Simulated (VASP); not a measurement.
# ZrOs (Pm-3m) in VASP: relaxation of cell and atoms with PBEsol

Aim: the relaxation of cell and atoms of ZrOs with PBEsol.

Everything below comes from runs of VASP 6.6.1. Logs are shortened: lines on timing, memory, paths and dates and some standing lists are left out, and cuts for length are marked.

## 1. The cell of the first run

Symmetry: Pm-3m, No. 221, cubic system. Conventional cell: a = 3.263 Å, b = 3.263 Å, c = 3.263 Å, α = 90.00°, β = 90.00°, γ = 90.00°. Zr (site symmetry m-3m) has 8 Os at 2.83 Å and 6 Zr at 3.26 Å within 3.7 Å. Os (site symmetry m-3m) has 8 Zr at 2.83 Å and 6 Os at 3.26 Å within 3.7 Å.

## 2. Relaxation of cell and atoms, PBEsol

Input file INCAR:

```
PREC = Accurate
ENCUT = 600
EDIFF = 1E-7
ISMEAR = -1
SIGMA = 0.05
LREAL = F
LASPH = T
NELM = 120
ALGO = Normal
ISIF = 3
LWAVE = F
LCHARG = F
GGA = PS
IBRION = 2
NSW = 70
EDIFFG = -0.005
GGA_COMPAT = F
NELMIN = 4
```

Input file KPOINTS:

```
regular mesh
0
Gamma
  13 13 13
```

Input file POSCAR:

```
ZrOs
1.0
    3.2630000000      0.0000000000      0.0000000000
    0.0000000000      3.2630000000      0.0000000000
    0.0000000000      0.0000000000      3.2630000000
Zr Os
1 1
Direct
    0.5000000000      0.5000000000      0.5000000000
    0.0000000000      0.0000000000      0.0000000000
```

Potentials or basis: VASP PAW PBE potentials, release 64 (Zr_sv, Os).

Started as:

```console
$ cat potpaw_PBE.64/Zr_sv/POTCAR potpaw_PBE.64/Os/POTCAR > POTCAR
$ mpirun -np 1 vasp_std > vasp.out
```

OUTCAR:

```text
PREC = Accurate
   ENCUT = 600
   EDIFF = 1E-7
   ISMEAR = -1
   LREAL = F
   LASPH = T
   NELM = 120
   ISIF = 3
   GGA = PS
   IBRION = 2
   NSW = 70
   EDIFFG = -0.005
   NELMIN = 4

 ion  position               nearest neighbor table
   1  0.500  0.500  0.500-   2 2.83   2 2.83   2 2.83   2 2.83   2 2.83   2 2.83   2 2.83   2 2.83

   2  0.000  0.000  0.000-   1 2.83   1 2.83   1 2.83   1 2.83   1 2.83   1 2.83   1 2.83   1 2.83

  LATTYP: Found a simple cubic cell.
 ALAT       =     3.2630000000

  Lattice vectors:

 A1 = (   3.2630000000,   0.0000000000,   0.0000000000)
 A2 = (   0.0000000000,   3.2630000000,   0.0000000000)
 A3 = (   0.0000000000,   0.0000000000,   3.2630000000)

Analysis of symmetry for initial positions (statically):
=====================================================================
 Subroutine PRICEL returns:
 Original cell was already a primitive cell.

 Routine SETGRP: Setting up the symmetry group for a
 simple cubic supercell.

 Subroutine GETGRP returns: Found 48 space group operations
 (whereof 48 operations were pure point group operations)
 out of a pool of 48 trial point group operations.

The static configuration has the point symmetry O_h .

Analysis of symmetry for dynamics (positions and initial velocities):
=====================================================================
 Subroutine PRICEL returns:
 Original cell was already a primitive cell.

 Routine SETGRP: Setting up the symmetry group for a
 simple cubic supercell.

 Subroutine GETGRP returns: Found 48 space group operations
 (whereof 48 operations were pure point group operations)
 out of a pool of 48 trial point group operations.

The dynamic configuration has the point symmetry O_h .

 Subroutine INISYM returns: Found 48 space group operations
 (whereof 48 operations are pure point group operations),
 and found     1 'primitive' translations

----------------------------------------------------------------------------------------

                                     Primitive cell

  volume of cell :      34.7417

  direct lattice vectors                    reciprocal lattice vectors
     3.263000000  0.000000000  0.000000000     0.306466442  0.000000000  0.000000000
     0.000000000  3.263000000  0.000000000     0.000000000  0.306466442  0.000000000
     0.000000000  0.000000000  3.263000000     0.000000000  0.000000000  0.306466442

  length of vectors
     3.263000000  3.263000000  3.263000000     0.306466442  0.306466442  0.306466442

  position of ions in fractional coordinates (direct lattice)
     0.500000000  0.500000000  0.500000000
     0.000000000  0.000000000  0.000000000

  ion indices of the primitive-cell ions
   primitive index   ion index
                 1           1
                 2           2

----------------------------------------------------------------------------------------

 KPOINTS: regular mesh

Automatic generation of k-mesh.
 Grid dimensions read from file:
 generate k-points for:   13   13   13

 Generating k-lattice:

  Cartesian coordinates                     Fractional coordinates (reciprocal lattice)
     0.023574342  0.000000000  0.000000000     0.076923077  0.000000000  0.000000000
     0.000000000  0.023574342  0.000000000     0.000000000  0.076923077  0.000000000
     0.000000000  0.000000000  0.023574342     0.000000000  0.000000000  0.076923077

  Length of vectors
     0.023574342  0.023574342  0.023574342

  Shift w.r.t. Gamma in fractional coordinates (k-lattice)
     0.000000000  0.000000000  0.000000000

 Subroutine IBZKPT returns following result:
 ===========================================

 Found     84 irreducible k-points:

 Following reciprocal coordinates:
            Coordinates               Weight
  0.000000  0.000000  0.000000      1.000000
  0.076923  0.000000  0.000000      6.000000
  0.153846  0.000000  0.000000      6.000000
  0.230769  0.000000  0.000000      6.000000
  0.307692  0.000000  0.000000      6.000000
  0.384615  0.000000  0.000000      6.000000
[... 16 lines left out ...]
  0.307692  0.307692  0.000000     12.000000
  0.384615  0.307692  0.000000     24.000000
 [... further k-points ...]
   k-points           NKPTS =     84   k-points in BZ     NKDIM =     84   number of bands    NBANDS=     14
   number of dos      NEDOS =    301   number of ions     NIONS =      2
   total plane-waves  NPLWV =  21952
   dimension x,y,z NGX =    28 NGY =   28 NGZ =   28
   dimension x,y,z NGXF=    56 NGYF=   56 NGZF=   56
   ions per type =               1   1
   NGX,Y,Z   is equivalent  to a cutoff of  14.27, 14.27, 14.27 a.u.
   NGXF,Y,Z  is equivalent  to a cutoff of  28.53, 28.53, 28.53 a.u.
 SYSTEM =  unknown system
   PREC   = accura    normal or accurate (medium, high low for compatibility)
   ISTART =      0    job   : 0-new  1-cont  2-samecut
   ICHARG =      2    charge: 1-file 2-atom 10-const
   ISPIN  =      1    spin polarized calculation?
   LNONCOLLINEAR =      F non collinear calculations
   LSORBIT =      F    spin-orbit coupling
   LASPH  =      T    aspherical Exc in radial PAW
   ENCUT  =  600.0 eV  44.10 Ry    6.64 a.u.   6.52  6.52  6.52*2*pi/ulx,y,z
   NELM   =    120;   NELMIN=  4; NELMDL= -5     # of ELM steps
   EDIFF  = 0.1E-06   stopping-criterion for ELM
   LREAL  =      F    real-space projection
   EDIFFG = -.5E-02   stopping-criterion for IOM
   NSW    =     70    number of steps for IOM
   IBRION =      2    ionic relax: 0-MD 1-quasi-New 2-CG
   NFREE  =      1    steps in history (QN), initial steepest desc. (CG)
   ISIF   =      3    stress and relaxation
   ISYM   =      2    0-nonsym 1-usesym 2-fastsym
   POTIM  = 0.5000    time-step for ionic-motion
   TEBEG  =    0.0;   TEEND  =   0.0 temperature during run
   PSTRESS=    0.0 pullay stress
   NELECT =      20.0000    total number of electrons
   NUPDOWN=      -1.0000    fix difference up-down
   EMIN   =  10.00;   EMAX   =-10.00  energy-range for DOS
   EFERMI =   0.00;   METHOD = LEGACY
   ISMEAR =    -1;   SIGMA  =   0.05  broadening in eV -4-tet -1-fermi 0-gaus
   EFERMI_NEDOS =   21; number of points for ismear=-14 and -15
   IALGO  =     38    algorithm
   IMIX   =      4    mixing-type and parameters
     AMIX     =   0.40;   BMIX     =  1.00
     AMIX_MAG =   1.60;   BMIX_MAG =  1.00
  volume/ion in A,a.u.               =      17.37       117.22
  Fermi-wavevector in a.u.,A,eV,Ry     =   1.361866  2.573554 25.234445  1.854679
  Thomas-Fermi vector in A             =   2.488405
   LORBIT       =      0    0 simple, 1 ext, 2 COOP (PROOUT), +10 PAW based schemes
   GGA     = PS    functional components
   LHFCALC =     F    Hartree Fock is set to
   AEXX    =    0.0000 exact exchange contribution
   IVDW    =     0    specifies the selected vdW correction
   LEPSILON=     F    determine dielectric tensor
   LRPA    =     F    only Hartree local field effects (RPA)
 conjugate gradient relaxation of ions
 non-spin polarized calculation
  energy-cutoff  :      600.00
  volume of cell :       34.74
 maximum number of plane-waves:      1189
 NGX is ok and might be reduce to    28
   NGX = 13   NGY = 13   NGZ = 13

--------------------------------------- Ionic step        1  -------------------------------------------

 number of electron      20.0000000 magnetization

 Free energy of the ion-electron system (eV)
  ---------------------------------------------------
  ext. energy  EPLUGINS =         0.00000000
  ---------------------------------------------------
  free energy    TOTEN  =       -22.41187283 eV

  energy without entropy =      -22.40684767  energy(sigma->0) =      -22.40936025

------------------------ aborting loop because EDIFF is reached ----------------------------------------

  FORCE on cell =-STRESS in cart. coord.  units (eV):
  Direction    XX          YY          ZZ          XY          YZ          ZX
  --------------------------------------------------------------------------------------
  -------------------------------------------------------------------------------------
  Total       -0.6642854     -0.6642854     -0.6642854     -0.0000000     -0.0000000     -0.0000000
  in kB      -30.6347327    -30.6347327    -30.6347327     -0.0000000     -0.0000000     -0.0000000
  external PRESSURE =     -30.6347327 kB  Pullay stress =       0.0000000 kB
[... 21 lines left out ...]
  energy  without entropy=      -22.4068476651  energy(sigma->0) =      -22.40936025

--------------------------------------- Ionic step        2  -------------------------------------------

 number of electron      20.0000000 magnetization

 E-fermi :  10.3589     XC(G=0): -13.0205

 val. band max:       10.3542380466   @ k =   0.4615   0.3846   0.0769
 cond. band min:      10.3611823514   @ k =   0.3077   0.0000   0.0000
 fundamental gap:      0.0069443048
 Fermi energy:        10.3589318335

 k-point     1 :       0.0000    0.0000    0.0000
  band No.  band energies     occupation
      1     -38.1957      2.00000
      2     -16.0766      2.00000
      3     -16.0766      2.00000
      4     -16.0766      2.00000
      5       2.1272      2.00000
      6       4.7643      2.00000
      7       4.7643      2.00000
      8       8.6400      2.00000
      9       8.6400      2.00000
     10       8.6400      2.00000
     11      12.5641      0.00000
     12      12.5641      0.00000
     13      15.8638      0.00000
     14      15.8638      0.00000
[... 424 lines left out ...]
  energy  without entropy=      -22.3813899373  energy(sigma->0) =      -22.38403866

--------------------------------------- Ionic step        3  -------------------------------------------

 number of electron      20.0000000 magnetization

 Free energy of the ion-electron system (eV)
  ---------------------------------------------------
  ext. energy  EPLUGINS =         0.00000000
  ---------------------------------------------------
  free energy    TOTEN  =       -22.41651501 eV

  energy without entropy =      -22.41139351  energy(sigma->0) =      -22.41395426

 E-fermi :   9.8705     XC(G=0): -12.8361

 val. band max:        9.8457255371   @ k =   0.4615   0.4615   0.1538
 cond. band min:       9.9273858572   @ k =   0.4615   0.1538   0.0000
 fundamental gap:      0.0816603201
 Fermi energy:         9.8704509445

 k-point     1 :       0.0000    0.0000    0.0000
  band No.  band energies     occupation
      1     -38.7429      2.00000
      2     -16.6294      2.00000
      3     -16.6294      2.00000
      4     -16.6294      2.00000
      5       1.8086      2.00000
      6       4.5645      2.00000
      7       4.5645      2.00000
      8       8.2499      2.00000
      9       8.2499      2.00000
     10       8.2499      2.00000
     11      12.0275      0.00000
     12      12.0275      0.00000
     13      15.1697      0.00000
     14      15.1697      0.00000
[... 420 lines left out ...]
  FREE ENERGIE OF THE ION-ELECTRON SYSTEM (eV)
  ---------------------------------------------------
  free  energy   TOTEN  =       -22.4165150111 eV

  energy  without entropy=      -22.4113935092  energy(sigma->0) =      -22.41395426

 reached required accuracy - stopping structural energy minimisation
```

It took 87 s on 1 thread of Intel Xeon 8481C, shared host; peak memory 0.21 GiB.

Results:

```yaml
Free_energy: -22.4165 eV
Relaxed_volume: 17.13 Å³/atom
Relaxed_cell: a = 3.248 Å, b = 3.248 Å, c = 3.248 Å, α = 90.00°, β = 90.00°, γ = 90.00°
Space_group_after_relaxing_to_0.1_Å: Pm-3m (No. 221)
Energy_gained_by_relaxing: 2.3 meV/atom
Ionic_steps: 3
Pressure_after_relaxing: 0.0 GPa
Band_gap_on_the_k_mesh: zero (bands 10 and 11 overlap by 1.04 eV)
```

Step by step:
```csv
step,energy change (eV),largest force (eV/Å),pressure (GPa),volume (Å³)
1,0.0000,0.0000,-3.06,34.74
2,0.0252,0.0000,8.46,33.10
3,-0.0046,0.0000,-0.03,34.27
```

Final structure:
```xyz
2
Lattice="3.2481 0.0000 0.0000 0.0000 3.2481 0.0000 0.0000 0.0000 3.2481" Properties=species:S:1:pos:R:3 pbc="T T T"
Zr    1.6241    1.6241    1.6241
Os    0.0000    0.0000    0.0000
```

Caveat: the PAW data sets were made with another functional, which shifts forces and pressure a little; spin-orbit coupling is left out, which moves the levels of the heavy elements.

The gap in the log of VASP goes by the Fermi energy; the results here count the filled bands.